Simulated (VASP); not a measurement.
# NaLaS2 (R-3m) in VASP: single point with r2SCAN

Aim: the single point of NaLaS2 with r2SCAN.

All numbers are computed with VASP 6.6.1; they aren't measurements. Logs are shortened: lines on timing, memory, paths and dates and some standing lists are left out, and cuts for length are marked.

### 1 The cell of the first run

It takes space group R-3m (No. 166, trigonal). Conventional cell: a = 4.217 Å, b = 4.217 Å, c = 19.851 Å, α = 90.00°, β = 90.00°, γ = 120.00°. Na (site symmetry -3m) has 6 S at 2.99 Å within 3.9 Å. La (site symmetry -3m) has 6 S at 2.90 Å within 3.8 Å. S (site symmetry 3m) has 3 La at 2.90 Å and 3 Na at 2.99 Å within 3.8 Å.

### 2 Single point, r2SCAN

The input, POSCAR:

```
NaLaS2
1.0
    2.1085210000      1.2173551669      6.6171560000
   -2.1085210000      1.2173551669      6.6171560000
    0.0000000000     -2.4347103339      6.6171560000
Na La S
1 1 2
Direct
    0.5000000000      0.5000000000      0.5000000000
    0.0000000000      0.0000000000      0.0000000000
    0.7456320000      0.7456320000      0.7456320000
    0.2543680000      0.2543680000      0.2543680000
```

The input, INCAR.step1:

```
SYSTEM = NaLaS2
PREC     = Accurate       ! precision mode
ENCUT    = 550            ! plane-wave cutoff, eV
ISMEAR   = 0              ! smearing method
SIGMA    = 0.01           ! smearing width, eV
LREAL    = .FALSE.        ! projectors in reciprocal space
LASPH    = .TRUE.         ! aspherical terms in the spheres
NELM     = 200            ! most SCF steps
NBANDS   = 23             ! bands
GGA      = PE             ! functional
ALGO     = Normal         ! electronic algorithm
EDIFF    = 1E-5           ! SCF threshold, eV
LWAVE    = .TRUE.         ! write WAVECAR
LCHARG   = .FALSE.        ! write CHGCAR
GGA_COMPAT= .FALSE.      
LMAXMIX  = 6              ! l up to which the mixer works
```

The input, INCAR.step2:

```
SYSTEM = NaLaS2
PREC     = Accurate       ! precision mode
ENCUT    = 550            ! plane-wave cutoff, eV
EDIFF    = 1E-6           ! SCF threshold, eV
ISMEAR   = 0              ! smearing method
SIGMA    = 0.01           ! smearing width, eV
LREAL    = .FALSE.        ! projectors in reciprocal space
LASPH    = .TRUE.         ! aspherical terms in the spheres
NELM     = 200            ! most SCF steps
ALGO     = Normal         ! electronic algorithm
ISIF     = 2              ! what is computed and relaxed
LWAVE    = .FALSE.        ! write WAVECAR
LCHARG   = .TRUE.         ! write CHGCAR
METAGGA  = R2SCAN         ! meta-GGA
LMIXTAU  = .TRUE.       
LELF     = .TRUE.         ! ELF
LVHAR    = .TRUE.       
NBANDS   = 23             ! bands
ISTART   = 1            
GGA_COMPAT= .FALSE.      
LMAXMIX  = 6              ! l up to which the mixer works
```

The input, KPOINTS:

```
Automatic mesh
0
Gamma
  7 7 7
  0.5 0.5 0.5
```

Potentials or basis: VASP PAW PBE potentials, release 64 (Na_pv, La, S).

The run is started by

```sh
$ cat potpaw_PBE.64/Na_pv/POTCAR potpaw_PBE.64/La/POTCAR potpaw_PBE.64/S/POTCAR > POTCAR
$ cp INCAR.step1 INCAR
$ mpirun -np 1 vasp_std > vasp.out
$ cp INCAR.step2 INCAR
$ mpirun -np 1 vasp_std > vasp.out
```

OUTCAR:

```text
SYSTEM = NaLaS2
   PREC = Accurate
   ENCUT = 550
   EDIFF = 1E-6
   ISMEAR = 0
   LREAL = .FALSE.
   LASPH = .TRUE.
   NELM = 200
   ISIF = 2
   METAGGA = R2SCAN
   ISTART = 1

 ion  position               nearest neighbor table
   1  0.500  0.500  0.500-
   2  0.000  0.000  0.000-   3 2.90   4 2.90   3 2.90   3 2.90   4 2.90   4 2.90
   3  0.746  0.746  0.746-   2 2.90   2 2.90   2 2.90
   4  0.254  0.254  0.254-   2 2.90   2 2.90   2 2.90

  LATTYP: Found a trigonal (rhomboedric) cell.
 ALAT       =     7.0508558302
 COS(alpha) =     0.8211445461

  Lattice vectors:

 A1 = (   2.1085210000,   1.2173551669,   6.6171560000)
 A2 = (  -2.1085210000,   1.2173551669,   6.6171560000)
 A3 = (   0.0000000000,  -2.4347103339,   6.6171560000)

Analysis of symmetry for initial positions (statically):
=====================================================================
 Subroutine PRICEL returns:
 Original cell was already a primitive cell.

 Routine SETGRP: Setting up the symmetry group for a
 trigonal (rhombohedral) supercell.

 Subroutine GETGRP returns: Found 12 space group operations
 (whereof 12 operations were pure point group operations)
 out of a pool of 12 trial point group operations.

The static configuration has the point symmetry D_3d.

Analysis of symmetry for dynamics (positions and initial velocities):
=====================================================================
 Subroutine PRICEL returns:
 Original cell was already a primitive cell.

 Routine SETGRP: Setting up the symmetry group for a
 trigonal (rhombohedral) supercell.

 Subroutine GETGRP returns: Found 12 space group operations
 (whereof 12 operations were pure point group operations)
 out of a pool of 12 trial point group operations.

The dynamic configuration has the point symmetry D_3d.

 Subroutine INISYM returns: Found 12 space group operations
 (whereof 12 operations are pure point group operations),
 and found     1 'primitive' translations

----------------------------------------------------------------------------------------

                                     Primitive cell

  volume of cell :     101.9102

  direct lattice vectors                    reciprocal lattice vectors
     2.108521000  1.217355167  6.617156000     0.237133043  0.136908826  0.050374108
    -2.108521000  1.217355167  6.617156000    -0.237133043  0.136908826  0.050374108
     0.000000000 -2.434710334  6.617156000     0.000000000 -0.273817652  0.050374108

  length of vectors
     7.050855830  7.050855830  7.050855830     0.278412746  0.278412746  0.278412746

  position of ions in fractional coordinates (direct lattice)
     0.500000000  0.500000000  0.500000000
     0.000000000  0.000000000  0.000000000
     0.745632000  0.745632000  0.745632000
     0.254368000  0.254368000  0.254368000

  ion indices of the primitive-cell ions
   primitive index   ion index
                 1           1
                 2           2
                 3           3
                 4           4

----------------------------------------------------------------------------------------

 KPOINTS: Automatic mesh

Automatic generation of k-mesh.
 Grid dimensions read from file:
 generate k-points for:    7    7    7

 Generating k-lattice:

  Cartesian coordinates                     Fractional coordinates (reciprocal lattice)
     0.033876149  0.019558404  0.007196301     0.142857143  0.000000000  0.000000000
    -0.033876149  0.019558404  0.007196301     0.000000000  0.142857143  0.000000000
     0.000000000 -0.039116807  0.007196301     0.000000000  0.000000000  0.142857143

  Length of vectors
     0.039773249  0.039773249  0.039773249

  Shift w.r.t. Gamma in fractional coordinates (k-lattice)
     0.500000000  0.500000000  0.500000000

 Subroutine IBZKPT returns following result:
 ===========================================

 Found     44 irreducible k-points:

 Following reciprocal coordinates:
            Coordinates               Weight
  0.071429  0.071429  0.071429      2.000000
  0.214286  0.071429  0.071429      6.000000
  0.357143  0.071429  0.071429      6.000000
  0.500000  0.071429  0.071429      6.000000
 -0.357143  0.071429  0.071429      6.000000
 -0.214286  0.071429  0.071429      6.000000
[... 16 lines left out ...]
 -0.357143 -0.357143  0.071429      6.000000
 -0.214286 -0.357143  0.071429     12.000000
 [... further k-points ...]
   k-points           NKPTS =     44   k-points in BZ     NKDIM =     44   number of bands    NBANDS=     23
   number of dos      NEDOS =    301   number of ions     NIONS =      4
   total plane-waves  NPLWV = 157464
   dimension x,y,z NGX =    54 NGY =   54 NGZ =   54
   dimension x,y,z NGXF=   108 NGYF=  108 NGZF=  108
   ions per type =               1   1   2
   NGX,Y,Z   is equivalent  to a cutoff of  12.73, 12.73, 12.73 a.u.
   NGXF,Y,Z  is equivalent  to a cutoff of  25.46, 25.46, 25.46 a.u.
 SYSTEM =  NaLaS2
   PREC   = accura    normal or accurate (medium, high low for compatibility)
   ISTART =      1    job   : 0-new  1-cont  2-samecut
   ICHARG =      0    charge: 1-file 2-atom 10-const
   ISPIN  =      1    spin polarized calculation?
   LNONCOLLINEAR =      F non collinear calculations
   LSORBIT =      F    spin-orbit coupling
   LASPH  =      T    aspherical Exc in radial PAW
   ENCUT  =  550.0 eV  40.42 Ry    6.36 a.u.  13.48 13.48 13.48*2*pi/ulx,y,z
   NELM   =    200;   NELMIN=  2; NELMDL=  0     # of ELM steps
   EDIFF  = 0.1E-05   stopping-criterion for ELM
   LREAL  =      F    real-space projection
   EDIFFG = 0.1E-04   stopping-criterion for IOM
   NSW    =      0    number of steps for IOM
   IBRION =     -1    ionic relax: 0-MD 1-quasi-New 2-CG
   NFREE  =      0    steps in history (QN), initial steepest desc. (CG)
   ISIF   =      2    stress and relaxation
   ISYM   =      2    0-nonsym 1-usesym 2-fastsym
   POTIM  = 0.5000    time-step for ionic-motion
   TEBEG  =    0.0;   TEEND  =   0.0 temperature during run
   PSTRESS=    0.0 pullay stress
   NELECT =      30.0000    total number of electrons
   NUPDOWN=      -1.0000    fix difference up-down
   EMIN   =  10.00;   EMAX   =-10.00  energy-range for DOS
   EFERMI =   0.00;   METHOD = LEGACY
   ISMEAR =     0;   SIGMA  =   0.01  broadening in eV -4-tet -1-fermi 0-gaus
   EFERMI_NEDOS =   21; number of points for ismear=-14 and -15
   IALGO  =     38    algorithm
   IMIX   =      4    mixing-type and parameters
     AMIX     =   0.40;   BMIX     =  1.00
     AMIX_MAG =   1.60;   BMIX_MAG =  1.00
  volume/ion in A,a.u.               =      25.48       171.93
  Fermi-wavevector in a.u.,A,eV,Ry     =   1.089037  2.057981 16.136531  1.186002
  Thomas-Fermi vector in A             =   2.225232
   LORBIT       =      0    0 simple, 1 ext, 2 COOP (PROOUT), +10 PAW based schemes
   METAGGA = R2SCAN    functional components
   LHFCALC =     F    Hartree Fock is set to
   AEXX    =    0.0000 exact exchange contribution
   IVDW    =     0    specifies the selected vdW correction
   LEPSILON=     F    determine dielectric tensor
   LRPA    =     F    only Hartree local field effects (RPA)
 non-spin polarized calculation
 Gauss-broadening in eV      SIGMA  =   0.01
  energy-cutoff  :      550.00
  volume of cell :      101.91
 maximum number of plane-waves:      3000
 NGX is ok and might be reduce to    54
   NGX = 27   NGY = 27   NGZ = 27

 number of electron      30.0000002 magnetization

 Free energy of the ion-electron system (eV)
  ---------------------------------------------------
  ext. energy  EPLUGINS =         0.00000000
  ---------------------------------------------------
  free energy    TOTEN  =       -57.87350695 eV

  energy without entropy =      -57.87350695  energy(sigma->0) =      -57.87350695

 E-fermi :   2.9709     XC(G=0):  -9.3526

 val. band max:        2.9294355287   @ k =  -0.0714   0.0714   0.0714
 cond. band min:       5.8993303621   @ k =   0.5000   0.5000   0.0714
 fundamental gap:      2.9698948334
 Fermi energy:         2.9708790627

 k-point     1 :       0.0714    0.0714    0.0714
  band No.  band energies     occupation
      1     -29.0143      2.00000
      2     -20.0633      2.00000
      3     -20.0459      2.00000
      4     -20.0459      2.00000
      5     -12.6740      2.00000
      6     -12.1369      2.00000
[... 15 lines left out ...]
     22       7.7499      0.00000
     23       7.8604      0.00000

 k-point     2 :       0.2143    0.0714    0.0714
  band No.  band energies     occupation
      1     -29.0064      2.00000
      2     -20.0629      2.00000
      3     -20.0476      2.00000
      4     -20.0463      2.00000
      5     -12.6246      2.00000
      6     -12.2991      2.00000
[... 15 lines left out ...]
     22       7.6862      0.00000
     23       7.6933      0.00000

 k-point     3 :       0.3571    0.0714    0.0714
  band No.  band energies     occupation
      1     -28.9887      2.00000
      2     -20.0619      2.00000
      3     -20.0513      2.00000
      4     -20.0471      2.00000
      5     -12.6407      2.00000
      6     -12.4818      2.00000
[... 15 lines left out ...]
     22       7.5614      0.00000
     23       7.7220      0.00000

 k-point     4 :       0.5000    0.0714    0.0714
  band No.  band energies     occupation
      1     -28.9744      2.00000
      2     -20.0611      2.00000
      3     -20.0543      2.00000
      4     -20.0478      2.00000
      5     -12.8604      2.00000
      6     -12.3803      2.00000
[... 15 lines left out ...]
     22       7.5827      0.00000
     23       7.7549      0.00000

 k-point     5 :      -0.3571    0.0714    0.0714
  band No.  band energies     occupation
      1     -28.9744      2.00000
      2     -20.0611      2.00000
      3     -20.0543      2.00000
      4     -20.0478      2.00000
      5     -12.8608      2.00000
      6     -12.3795      2.00000
[... 15 lines left out ...]
     22       7.5817      0.00000
     23       7.7565      0.00000

 k-point     6 :      -0.2143    0.0714    0.0714
  band No.  band energies     occupation
      1     -28.9887      2.00000
      2     -20.0619      2.00000
      3     -20.0513      2.00000
      4     -20.0471      2.00000
      5     -12.6418      2.00000
      6     -12.4795      2.00000
[... 15 lines left out ...]
     22       7.5642      0.00000
     23       7.7261      0.00000

 k-point     7 :      -0.0714    0.0714    0.0714
  band No.  band energies     occupation
      1     -29.0064      2.00000
      2     -20.0629      2.00000
      3     -20.0476      2.00000
      4     -20.0463      2.00000
      5     -12.6233      2.00000
      6     -12.2991      2.00000
[... 353 lines left out ...]
     22       7.5960      0.00000
     23       7.8049      0.00000

 k-point    21 :      -0.2143    0.5000    0.0714
  band No.  band energies     occupation
      1     -28.9686      2.00000
      2     -20.0608      2.00000
      3     -20.0530      2.00000
      4     -20.0507      2.00000
      5     -12.7275      2.00000
      6     -12.5267      2.00000
[... 15 lines left out ...]
     22       7.5297      0.00000
     23       8.1018      0.00000

 k-point    22 :      -0.0714    0.5000    0.0714
  band No.  band energies     occupation
      1     -28.9704      2.00000
      2     -20.0609      2.00000
      3     -20.0542      2.00000
      4     -20.0490      2.00000
      5     -12.8391      2.00000
      6     -12.3621      2.00000
[... 15 lines left out ...]
     22       7.5513      0.00000
     23       7.8864      0.00000

 k-point    23 :      -0.3571   -0.3571    0.0714
  band No.  band energies     occupation
      1     -28.9743      2.00000
      2     -20.0612      2.00000
      3     -20.0544      2.00000
      4     -20.0478      2.00000
      5     -12.8611      2.00000
      6     -12.3801      2.00000
[... 15 lines left out ...]
     22       7.6488      0.00000
     23       7.7409      0.00000

 k-point    24 :      -0.2143   -0.3571    0.0714
  band No.  band energies     occupation
      1     -28.9776      2.00000
      2     -20.0613      2.00000
      3     -20.0529      2.00000
      4     -20.0484      2.00000
      5     -12.7460      2.00000
      6     -12.4297      2.00000
[... 15 lines left out ...]
     22       7.5709      0.00000
     23       7.8675      0.00000

 [... further k-points ...]
[... 5 lines left out ...]
  --------------------------------------------------------------------------------------
  -------------------------------------------------------------------------------------
  Total        0.0241922      0.0241922     -0.0329804      0.0000000      0.0000000      0.0000000
  in kB        0.3803365      0.3803365     -0.5185004      0.0000000      0.0000000      0.0000000
  external PRESSURE =       0.0807242 kB  Pullay stress =       0.0000000 kB

 VOLUME and BASIS-vectors are now :
 -----------------------------------------------------------------------------
  energy-cutoff  :      550.00
  volume of cell :      101.91
      direct lattice vectors                 reciprocal lattice vectors
     2.108521000  1.217355167  6.617156000     0.237133043  0.136908826  0.050374108
    -2.108521000  1.217355167  6.617156000    -0.237133043  0.136908826  0.050374108
     0.000000000 -2.434710334  6.617156000     0.000000000 -0.273817652  0.050374108

 POSITION                                       TOTAL-FORCE (eV/Angst)
 -----------------------------------------------------------------------------------
      0.00000     -0.00000      9.92573        -0.000000     -0.000000     -0.000000
      0.00000      0.00000      0.00000         0.000000     -0.000000     -0.000000
      0.00000     -0.00000     14.80189        -0.000000     -0.000000      0.006614
      0.00000     -0.00000      5.04958        -0.000000      0.000000     -0.006614
 -----------------------------------------------------------------------------------
    total drift:                                0.000000     -0.000000      0.000000

  FREE ENERGIE OF THE ION-ELECTRON SYSTEM (eV)
  ---------------------------------------------------
  free  energy   TOTEN  =       -57.8735069462 eV

  energy  without entropy=      -57.8735069462  energy(sigma->0) =      -57.87350695
```

Wall time 27 min (1 thread of AMD EPYC 7R13 (Zen 3), shared host); peak memory 0.5 GiB.

What came out:

```yaml
Free_energy: -57.8735 eV
Pressure: 0.0 GPa
Largest_force: 0.007 eV/Å
Band_gap_on_the_k_mesh: 2.97 eV (least direct gap 3.36 eV)
```

Forces in eV/Å, atoms in the order of the input:
```
Na   0.000  0.000  0.000
La   0.000  0.000  0.000
S    0.000  0.000  0.007
S    0.000  0.000 -0.007
```

Stress tensor (GPa, compression positive):
```
 0.04  0.00  0.00
 0.00  0.04  0.00
 0.00  0.00 -0.05
```

Levels at points of the mesh, in eV from the valence-band top:
```csv
k point,band 11,band 12,band 13,band 14,band 15,band 16,band 17,band 18,band 19,band 20
"(0.50, 0.50, 0.50)",-1.40,-1.40,-1.27,-0.21,-0.21,4.15,4.24,4.24,4.47,4.47
```

Caveat: the PAW data sets were made with another functional, which shifts forces and pressure a little; spin-orbit coupling is left out, which moves the levels of the heavy elements; a shifted mesh leaves out Γ, where band edges can lie. A k mesh can miss the band edges.
